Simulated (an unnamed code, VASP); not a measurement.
**H18C9SN2O3 (free surface of ionic liquid BMIM+ methanesulfonate at 350 K) in two plane-wave programs**

Aim: how closely do two programs agree when they are given the same cell, functional and k mesh? Of the first pair: The structure shown is the start of the unnamed-code relaxation below; VASP solves that cell, so the two are compared at the walk's first step.

Program: the unnamed code. Level of theory: plane waves, with VASP 6.6.1 beside it; PBE with D3(BJ). Results are calculated unless marked as measured.

### 1. Set-up

The cell holds 132 atoms: 36 C, 8 N, 72 H, 4 S and 12 O. Cell: a = 10.665 Å, b = 10.665 Å, c = 21.795 Å, α = 90.0°, β = 90.0°, γ = 90.0°. As first built, before any earlier steps moved the atoms or strained the cell (in the runner's words): 4 BMIM+, 4 methanesulfonate placed at random, at 1.16 g/cm^3, as a film; overlaps pushed apart, then 10 ps at 390 K with MMFF94 bonds, angles, torsions, charges and radii (Halgren, J. Comput. Chem. 17, 490 (1996)) in harmonic and 12-6 forms; charges of ions scaled by 0.8. Snapshot after 30 ps at 350 K and fixed volume. Vacuum lies along c.

### 2. The unnamed code: relaxation, PBE with D3(BJ)

The unnamed code runs on its default PAW (the set named soft_2) files.

The two programs are compared at the cell with which this relaxation starts, whose forces are those of its first step.

Input file input.yaml:

```yaml
crystal:
  lattice:
    - [10.66516, 0.0, 0.0]
    - [0.0, 10.66516, 0.0]
    - [0.0, 0.0, 21.79546]
  atoms:
    - { symbol: C, position: [0.32595, 0.45184, 0.64223] }
    - { symbol: C, position: [0.44258, 0.36117, 0.6491] }
    - { symbol: C, position: [0.40458, 0.22717, 0.66769] }
    - { symbol: C, position: [0.34497, 0.1546, 0.6156] }
    - { symbol: "N", position: [0.41403, 0.13774, 0.56046] }
    - { symbol: C, position: [0.41255, 0.2122, 0.51026] }
    - { symbol: C, position: [0.48715, 0.1576, 0.47129] }
    - { symbol: "N", position: [0.54088, 0.0484, 0.49572] }
    - { symbol: C, position: [0.629, 0.96452, 0.46881] }
    - { symbol: C, position: [0.48987, 0.03716, 0.55066] }
    - { symbol: H, position: [0.36225, 0.54528, 0.63832] }
    - { symbol: H, position: [0.26161, 0.43569, 0.67992] }
    - { symbol: H, position: [0.28074, 0.43431, 0.59951] }
    - { symbol: H, position: [0.50757, 0.40295, 0.68126] }
    - { symbol: H, position: [0.49132, 0.35682, 0.60744] }
    - { symbol: H, position: [0.49319, 0.1836, 0.67918] }
    - { symbol: H, position: [0.32693, 0.23849, 0.70114] }
    - { symbol: H, position: [0.32214, 0.06779, 0.63496] }
    - { symbol: H, position: [0.2462, 0.18837, 0.60101] }
    - { symbol: H, position: [0.35165, 0.29675, 0.50878] }
    - { symbol: H, position: [0.53026, 0.18769, 0.4294] }
    - { symbol: H, position: [0.58561, 0.90432, 0.43889] }
    - { symbol: H, position: [0.67185, 0.9135, 0.50278] }
    - { symbol: H, position: [0.69167, 0.02629, 0.44525] }
    - { symbol: H, position: [0.51345, 0.97477, 0.58859] }
    - { symbol: C, position: [0.24295, 0.15473, 0.12538] }
    - { symbol: C, position: [0.21785, 0.08247, 0.1845] }
    - { symbol: C, position: [0.33656, 0.08493, 0.22222] }
    - { symbol: C, position: [0.29682, 0.06059, 0.28854] }
    - { symbol: "N", position: [0.23871, 0.93841, 0.29706] }
    - { symbol: C, position: [0.2928, 0.82718, 0.28417] }
    - { symbol: C, position: [0.20942, 0.73456, 0.2985] }
    - { symbol: "N", position: [0.10127, 0.79361, 0.3137] }
    - { symbol: C, position: [0.9879, 0.73242, 0.33085] }
    - { symbol: C, position: [0.12164, 0.91751, 0.31657] }
    - { symbol: H, position: [0.33789, 0.15339, 0.11045] }
    - { symbol: H, position: [0.21752, 0.25258, 0.12545] }
    - { symbol: H, position: [0.17914, 0.11638, 0.08945] }
    - { symbol: H, position: [0.18513, 0.98597, 0.17427] }
    - { symbol: H, position: [0.13475, 0.1375, 0.20525] }
    - { symbol: H, position: [0.37968, 0.17286, 0.22126] }
    - { symbol: H, position: [0.39895, 0.01289, 0.20553] }
    - { symbol: H, position: [0.24025, 0.14396, 0.29932] }
    - { symbol: H, position: [0.37556, 0.05557, 0.32028] }
    - { symbol: H, position: [0.39415, 0.82786, 0.27156] }
    - { symbol: H, position: [0.22111, 0.63876, 0.30097] }
    - { symbol: H, position: [0.01291, 0.65569, 0.36279] }
    - { symbol: H, position: [0.92135, 0.79733, 0.35346] }
    - { symbol: H, position: [0.94846, 0.68581, 0.28888] }
    - { symbol: H, position: [0.07668, 0.99064, 0.33851] }
    - { symbol: C, position: [0.13612, 0.10161, 0.81988] }
    - { symbol: C, position: [0.09093, 0.9695, 0.81255] }
    - { symbol: C, position: [0.05975, 0.95821, 0.7454] }
    - { symbol: C, position: [0.08175, 0.82009, 0.72903] }
    - { symbol: "N", position: [0.03148, 0.77911, 0.67137] }
    - { symbol: C, position: [0.09892, 0.73095, 0.62252] }
    - { symbol: C, position: [0.01364, 0.68854, 0.58076] }
    - { symbol: "N", position: [0.89553, 0.72952, 0.60056] }
    - { symbol: C, position: [0.77477, 0.7112, 0.57075] }
    - { symbol: C, position: [0.91208, 0.78057, 0.65477] }
    - { symbol: H, position: [0.08753, 0.16954, 0.7948] }
    - { symbol: H, position: [0.12234, 0.1262, 0.86784] }
    - { symbol: H, position: [0.22834, 0.11613, 0.80308] }
    - { symbol: H, position: [0.17436, 0.91512, 0.82247] }
    - { symbol: H, position: [0.01541, 0.9505, 0.8462] }
    - { symbol: H, position: [0.1213, 0.01111, 0.71546] }
    - { symbol: H, position: [0.96006, 0.9895, 0.74147] }
    - { symbol: H, position: [0.03473, 0.75778, 0.76387] }
    - { symbol: H, position: [0.1848, 0.8099, 0.72535] }
    - { symbol: H, position: [0.19926, 0.71992, 0.62404] }
    - { symbol: H, position: [0.01828, 0.6465, 0.53726] }
    - { symbol: H, position: [0.78791, 0.68806, 0.52217] }
    - { symbol: H, position: [0.72212, 0.79308, 0.57868] }
    - { symbol: H, position: [0.72126, 0.63091, 0.59099] }
    - { symbol: H, position: [0.84192, 0.84185, 0.67339] }
    - { symbol: C, position: [0.77986, 0.3797, 0.68246] }
    - { symbol: C, position: [0.79692, 0.25969, 0.64509] }
    - { symbol: C, position: [0.84882, 0.30641, 0.5871] }
    - { symbol: C, position: [0.85268, 0.20601, 0.54344] }
    - { symbol: "N", position: [0.91434, 0.23953, 0.48591] }
    - { symbol: C, position: [0.04424, 0.21619, 0.47291] }
    - { symbol: C, position: [0.06351, 0.23764, 0.40966] }
    - { symbol: "N", position: [0.94832, 0.28193, 0.38483] }
    - { symbol: C, position: [0.91217, 0.29182, 0.32015] }
    - { symbol: C, position: [0.86147, 0.27154, 0.43123] }
    - { symbol: H, position: [0.85887, 0.40215, 0.70645] }
    - { symbol: H, position: [0.74385, 0.4555, 0.65539] }
    - { symbol: H, position: [0.7031, 0.35212, 0.71238] }
    - { symbol: H, position: [0.70995, 0.20782, 0.63391] }
    - { symbol: H, position: [0.85475, 0.19406, 0.66928] }
    - { symbol: H, position: [0.79223, 0.3764, 0.56199] }
    - { symbol: H, position: [0.9493, 0.34216, 0.59385] }
    - { symbol: H, position: [0.75602, 0.1741, 0.52768] }
    - { symbol: H, position: [0.89394, 0.12248, 0.55761] }
    - { symbol: H, position: [0.10727, 0.18441, 0.50782] }
    - { symbol: H, position: [0.14898, 0.2345, 0.38459] }
    - { symbol: H, position: [0.96603, 0.36039, 0.29357] }
    - { symbol: H, position: [0.81436, 0.32171, 0.31588] }
    - { symbol: H, position: [0.9231, 0.20391, 0.29766] }
    - { symbol: H, position: [0.75627, 0.27299, 0.41721] }
    - { symbol: C, position: [0.56751, 0.39596, 0.30554] }
    - { symbol: S, position: [0.44977, 0.47947, 0.34824] }
    - { symbol: O, position: [0.50555, 0.48126, 0.40814] }
    - { symbol: O, position: [0.44772, 0.59444, 0.3109] }
    - { symbol: O, position: [0.3393, 0.39531, 0.34418] }
    - { symbol: H, position: [0.54076, 0.40287, 0.25493] }
    - { symbol: H, position: [0.66021, 0.4231, 0.3163] }
    - { symbol: H, position: [0.57221, 0.29634, 0.31748] }
    - { symbol: C, position: [0.29948, 0.80737, 0.46603] }
    - { symbol: S, position: [0.19687, 0.94113, 0.4707] }
    - { symbol: O, position: [0.07372, 0.89413, 0.45732] }
    - { symbol: O, position: [0.20879, 0.98366, 0.53324] }
    - { symbol: O, position: [0.25569, 0.02047, 0.4261] }
    - { symbol: H, position: [0.25164, 0.73836, 0.49558] }
    - { symbol: H, position: [0.30942, 0.76957, 0.41776] }
    - { symbol: H, position: [0.3911, 0.83944, 0.48442] }
    - { symbol: C, position: [0.51388, 0.77839, 0.78214] }
    - { symbol: S, position: [0.54645, 0.84378, 0.70673] }
    - { symbol: O, position: [0.59391, 0.73224, 0.67849] }
    - { symbol: O, position: [0.43211, 0.89076, 0.68001] }
    - { symbol: O, position: [0.64692, 0.93498, 0.71482] }
    - { symbol: H, position: [0.42717, 0.71729, 0.77563] }
    - { symbol: H, position: [0.59452, 0.70432, 0.78931] }
    - { symbol: H, position: [0.5041, 0.84677, 0.82104] }
    - { symbol: C, position: [0.66609, 0.90433, 0.2526] }
    - { symbol: S, position: [0.74047, 0.03504, 0.28103] }
    - { symbol: O, position: [0.86375, 0.98329, 0.29498] }
    - { symbol: O, position: [0.74112, 0.11793, 0.22784] }
    - { symbol: O, position: [0.66274, 0.07684, 0.33097] }
    - { symbol: H, position: [0.57761, 0.92766, 0.23644] }
    - { symbol: H, position: [0.72615, 0.86575, 0.21835] }
    - { symbol: H, position: [0.66076, 0.83793, 0.29122] }
kpoints:
  mp_grid: { grid: [1, 1, 1] }
hamiltonian:
  xc: pbe
  dispersion: d3bj
scf:
  occupations: { method: fixed }
output:
  forces: true
relax:
  f_tol: 0.05
  max_steps: 200
```

On the command line:

```bash
$ dft run input.yaml --threads 4 --pin off --max-ram 8192MiB --backend cpu --events-out ev --progress --plain --runs-dir out
```

Numbers of over 12 decimals in the logs are rounded to 6 here.

Log:

```text
Engine: dft, aarch64-unknown-linux-gnu
Pseudopotentials: kind: paw
Pseudopotential: C, paw, valence charge 4, recommended cutoff 420 eV (normal), C.paw
Pseudopotential: N, paw, valence charge 5, recommended cutoff 420 eV (normal), N.paw
Pseudopotential: H, paw, valence charge 1, recommended cutoff 420 eV (normal), H.paw
Pseudopotential: S, paw, valence charge 6, recommended cutoff 420 eV (normal), S.paw
Pseudopotential: O, paw, valence charge 6, recommended cutoff 420 eV (normal), O.paw
Functional definition: PBE
  parameter kappa = 0.804
  parameter beta = 0.066725
  exchange = pbe_x(kappa = kappa, mu = beta*pi^2/3)
  correlation = pbe_c(beta = beta)
Crystal: 132 atoms, lattice volume = 2479.138 Å³
Basis set: ecut = 420 eV, 48341 PW (Γ), exchange–correlation on 144×144×300 points (8 copies of the dense FFT grid, shifted against one another)
Bands: 308, of which v1, the nominal top of the filled ones, is band 176 counted from 1 (175 counted from 0)
Symmetry: 1 space group operations
Space group: P1 (ITA 1), of the structure as read, at distance tolerance 1.4e-4 Å
k-points: 1
Non-local potential: C, projectors of the file, l = 0: 2, l = 1: 2, l = 2: 1
Non-local potential: N, projectors of the file, l = 0: 2, l = 1: 2, l = 2: 1
Non-local potential: H, projectors of the file, l = 0: 2, l = 1: 1
Non-local potential: S, projectors of the file, l = 0: 2, l = 1: 2, l = 2: 2
Non-local potential: O, projectors of the file, l = 0: 2, l = 1: 2, l = 2: 1
PAW form: soft (Blöchl's): semilocal exchange-correlation on the pseudo side does not see the compensation charge
PAW one-centre angular grid: C, 110 points (default); XC on 64 Gauss nodes
PAW one-centre angular grid: N, 110 points (default); XC on 64 Gauss nodes
PAW one-centre angular grid: H, 110 points (default); XC on 64 Gauss nodes
PAW one-centre angular grid: S, 110 points (default); XC on 64 Gauss nodes
PAW one-centre angular grid: O, 110 points (default); XC on 64 Gauss nodes
Initial density: superposition of atomic densities (neutral atoms: chi_scale 0, normalization atom), corrected by the library's trained network
Initial wavefunctions: pseudopotential atomic-orbital guess
Functional: x = pbe(κ = 0.804, μ = 0.219515), c = pbe(β = 0.066725)
SCF iter   1: F=—  HF=-23672.040562 eV  |F-HF|=—  |Δ(HF+E_count)|=         —  Δρ=5.28e-3  dr2=1.63e0  ethr=1.77e-3  ⟨swp⟩=4.0  Hψ=1035  notcnv=0  defer=127
preconditioner: auto → Resta (q_TF=auto, 1.971 Å⁻¹)  ε∞=1.9  [insulator: Δε(μ)=2.891 eV  Ē_g=14.727 eV  n_scr=344 (ndim 8)  ℏωp=13.7 eV  f_vac=0.514  ε∞_Penn≈1.9  vacuum switching on, ρ_ref=1.6e-2 e/Å³]
SCF iter   2: F=—  HF=-23671.500548 eV  |F-HF|=—  |Δ(HF+E_count)|=   5.40e-1  Δρ=2.97e-3  dr2=2.75e-1  ethr=4.63e-4  ⟨swp⟩=3.0  Hψ=449  notcnv=0  defer=130
SCF iter   3: F=—  HF=-23671.441322 eV  |F-HF|=—  |Δ(HF+E_count)|=   5.92e-2  Δρ=1.42e-3  dr2=6.69e-2  ethr=7.81e-5  ⟨swp⟩=3.0  Hψ=408  notcnv=0  defer=49
automatic band count: iteration 3 solves 227 bands in place of 308: the levels show a gap, and the empty bands left out lie too high to hold charge; the band table lists the bands solved (type scf.n_extra_bands for more)
SCF iter   4: F=—  HF=-23671.430216 eV  |F-HF|=—  |Δ(HF+E_count)|=   1.11e-2  Δρ=6.34e-4  dr2=1.06e-2  ethr=1.90e-5  ⟨swp⟩=3.0  Hψ=360  notcnv=0  defer=49
SCF iter   5: F=—  HF=-23671.429900 eV  |F-HF|=—  |Δ(HF+E_count)|=   3.15e-4  Δρ=2.28e-4  dr2=1.11e-3  ethr=3.01e-6  ⟨swp⟩=3.0  Hψ=413  notcnv=0  defer=49
SCF iter   6: F=—  HF=-23671.429865 eV  |F-HF|=—  |Δ(HF+E_count)|=   3.54e-5  Δρ=6.97e-5  dr2=8.35e-5  ethr=3.17e-7  ⟨swp⟩=2.0  Hψ=360  notcnv=0  defer=49
SCF iter   7: F=-23671.429897 eV  HF=-23671.429898 eV  |F-HF|=5.76e-7  |Δ(HF+E_count)|=   3.27e-5  Δρ=2.60e-5  dr2=1.22e-5  ethr=1.78e-8  ⟨swp⟩=5.0  Hψ=717  notcnv=0
SCF 1 converged in 7 iterations: F = -23671.429897 eV  dr2 = 1.22e-5
  greatest PAW one-centre occupation: 0.879 electrons in one spin orbital (limit 2), on the O atom at site 112 (counted from 0), in its partial waves of l = 0
relax step   1: F+E_penalty+E_count = -23671.42989703 eV  Δ(F+E_penalty+E_count) = +0.000e0 eV  max|allowed force component| = 3.810e0 eV/Å  Δτ_max = 0.0000 Å  (7 SCF iters, dr2 threshold 6.25e-5 eV, accepted)
Initial density: handed on by an earlier stage of this run
Initial wavefunctions: those handed on with the density
iter 1 solved again at ethr=7.37e-4 eV; its pass at ethr=3.10e-3 eV (dr2=2.60e0 eV) is discarded
SCF iter   1: F=—  HF=-23677.514356 eV  |F-HF|=—  |Δ(HF+E_count)|=         —  Δρ=1.42e-2  dr2=2.63e0  ethr=7.37e-4  ⟨swp⟩=1.0  Hψ=855  notcnv=0  defer=47
automatic band count: iteration 1 solves 227 bands in place of 308: the levels show a gap, and the empty bands left out lie too high to hold charge; the band table lists the bands solved (type scf.n_extra_bands for more)
[...]
- { symbol: C, position: [0.172137, 0.332974, 0.175184] }
    - { symbol: C, position: [0.177774, 0.259566, 0.235255] }
    - { symbol: C, position: [0.311839, 0.224104, 0.252884] }
    - { symbol: C, position: [0.324600, 0.165670, 0.316511] }
    - { symbol: N, position: [0.267090, 1.040834, 0.321377] }
    - { symbol: C, position: [0.331239, 0.928369, 0.317244] }
    - { symbol: C, position: [0.244306, 0.834610, 0.322196] }
    - { symbol: N, position: [0.128911, 0.891884, 0.328505] }
    - { symbol: C, position: [1.009378, 0.828871, 0.339398] }
    - { symbol: C, position: [0.144366, 1.016559, 0.328577] }
    - { symbol: H, position: [0.212309, 0.278770, 0.137013] }
    - { symbol: H, position: [0.225191, 0.420940, 0.179106] }
    - { symbol: H, position: [0.075138, 0.356700, 0.162870] }
    - { symbol: H, position: [0.118958, 1.175056, 0.231531] }
    - { symbol: H, position: [0.138053, 0.317006, 0.272450] }
    - { symbol: H, position: [0.368956, 0.309964, 0.253621] }
    - { symbol: H, position: [0.352883, 0.160936, 0.218238] }
    - { symbol: H, position: [0.281559, 0.226720, 0.351042] }
    - { symbol: H, position: [0.423529, 0.154414, 0.329021] }
    - { symbol: H, position: [0.432474, 0.926240, 0.312292] }
    - { symbol: H, position: [0.255509, 0.733536, 0.324080] }
    - { symbol: H, position: [0.00460645, 0.799409, 0.387630] }
    - { symbol: H, position: [0.933349, 0.895091, 0.329710] }
    - { symbol: H, position: [1.002989, 0.747706, 0.308755] }
    - { symbol: H, position: [0.068619, 1.083769, 0.333234] }
    - { symbol: C, position: [0.095246, 0.176822, 0.726623] }
    - { symbol: C, position: [0.154030, 1.047834, 0.736727] }
    - { symbol: C, position: [0.069340, 0.941749, 0.713759] }
    - { symbol: C, position: [0.137819, 0.816936, 0.715152] }
    - { symbol: N, position: [0.068367, 0.713868, 0.685449] }
    - { symbol: C, position: [0.110585, 0.591350, 0.683070] }
    - { symbol: C, position: [0.026640, 0.526043, 0.647997] }
    - { symbol: N, position: [0.935212, 0.609781, 0.629427] }
    - { symbol: C, position: [0.831305, 0.584250, 0.587303] }
    - { symbol: C, position: [0.962528, 0.723163, 0.652524] }
    - { symbol: H, position: [0.00544086, 0.186088, 0.750985] }
    - { symbol: H, position: [0.157261, 0.252254, 0.742644] }
    - { symbol: H, position: [0.076494, 0.192346, 0.677550] }
    - { symbol: H, position: [0.244429, 1.042150, 0.712539] }
    - { symbol: H, position: [0.175357, 1.034612, 0.785760] }
    - { symbol: H, position: [0.043380, -0.037935, 0.666030] }
    - { symbol: H, position: [0.982751, 0.937722, 0.741325] }
    - { symbol: H, position: [0.157672, 0.786505, 0.762337] }
    - { symbol: H, position: [0.228241, 0.824933, 0.691252] }
[...]
- { symbol: C, position: [0.733414, 0.047258, 0.654005] }
    - { symbol: C, position: [0.746710, 0.029045, 0.584893] }
    - { symbol: C, position: [0.838572, 0.120593, 0.555590] }
    - { symbol: C, position: [0.847306, 0.103611, 0.486083] }
    - { symbol: N, position: [0.930065, 0.199133, 0.459824] }
    - { symbol: C, position: [0.059028, 0.200795, 0.465446] }
    - { symbol: C, position: [0.099538, 0.311530, 0.440611] }
    - { symbol: N, position: [0.993856, 0.374733, 0.420318] }
    - { symbol: C, position: [0.994729, 0.499025, 0.391839] }
    - { symbol: C, position: [0.891952, 0.304775, 0.432126] }
[...]
- { symbol: C, position: [0.530402, 0.502584, 0.346691] }
    - { symbol: S, position: [0.375189, 0.508287, 0.378202] }
    - { symbol: O, position: [0.367502, 0.398486, 0.420003] }
    - { symbol: O, position: [0.366233, 0.629045, 0.410756] }
    - { symbol: O, position: [0.287000, 0.498913, 0.326019] }
[...]
- { symbol: C, position: [0.209987, 0.723119, 0.533617] }
    - { symbol: S, position: [0.098685, 0.842305, 0.513584] }
    - { symbol: O, position: [-0.012466, 0.773402, 0.489894] }
    - { symbol: O, position: [0.070643, 0.912897, 0.570648] }
    - { symbol: O, position: [0.159765, -0.077835, 0.467004] }
[...]
- { symbol: H, position: [0.249208, 0.683371, 0.491351] }
    - { symbol: H, position: [0.284081, 0.764428, 0.561856] }
    - { symbol: C, position: [0.552914, 0.775145, 0.759661] }
    - { symbol: S, position: [0.486757, 0.750391, 0.684738] }
    - { symbol: O, position: [0.400857, 0.643074, 0.691461] }
    - { symbol: O, position: [0.420645, 0.869222, 0.669753] }
    - { symbol: O, position: [0.594461, 0.727157, 0.643703] }
    - { symbol: H, position: [0.476522, 0.795064, 0.791788] }
    - { symbol: H, position: [0.602461, 0.689601, 0.773240] }
    - { symbol: H, position: [0.617825, 0.854603, 0.757529] }
    - { symbol: C, position: [0.701601, 1.169114, 0.240100] }
    - { symbol: S, position: [0.722462, 0.117563, 0.318020] }
    - { symbol: O, position: [0.654145, 0.997185, 0.322666] }
    - { symbol: O, position: [0.859414, 0.105158, 0.326468] }
    - { symbol: O, position: [0.666464, 0.217285, 0.356740] }
    - { symbol: H, position: [0.751848, 1.257829, 0.234078] }
    - { symbol: H, position: [0.739868, 1.097189, 0.209520] }
    - { symbol: H, position: [0.601244, 1.182089, 0.231490] }
```

The job ended after 12 min (4 threads of Arm Neoverse V2, shared host; peak memory 2.3 GiB).

In the SCF lines HF is the Harris–Foulkes energy and dr2 the Hartree energy of the density residual, in eV; the loop may stop once dr2 is under the threshold and the program's other checks hold. Hψ counts applications of the Hamiltonian.

[end of part 1 of 2]

[Lines on the potential files, build, host, timing and source positions are cut from VASP's logs without a mark.]

[Logs are printed without paths, hosts, clocks, repeated set-up lines and the standing remarks that a program may print on its own settings, such as how far it seeks lower states.]

[Hosts, paths, dates, database ids (printed as entryN), source tags and the programs' standing remarks are cut or masked in the printed files.]

[VASP runs that did not converge can be left out without a line of their own.]

[The MMFF94 radii named for the starting cell were scaled by 0.96; in molecules described by MMFF94, hydrogen bound to N, O or S took a small fixed 12-6 site in their place.]
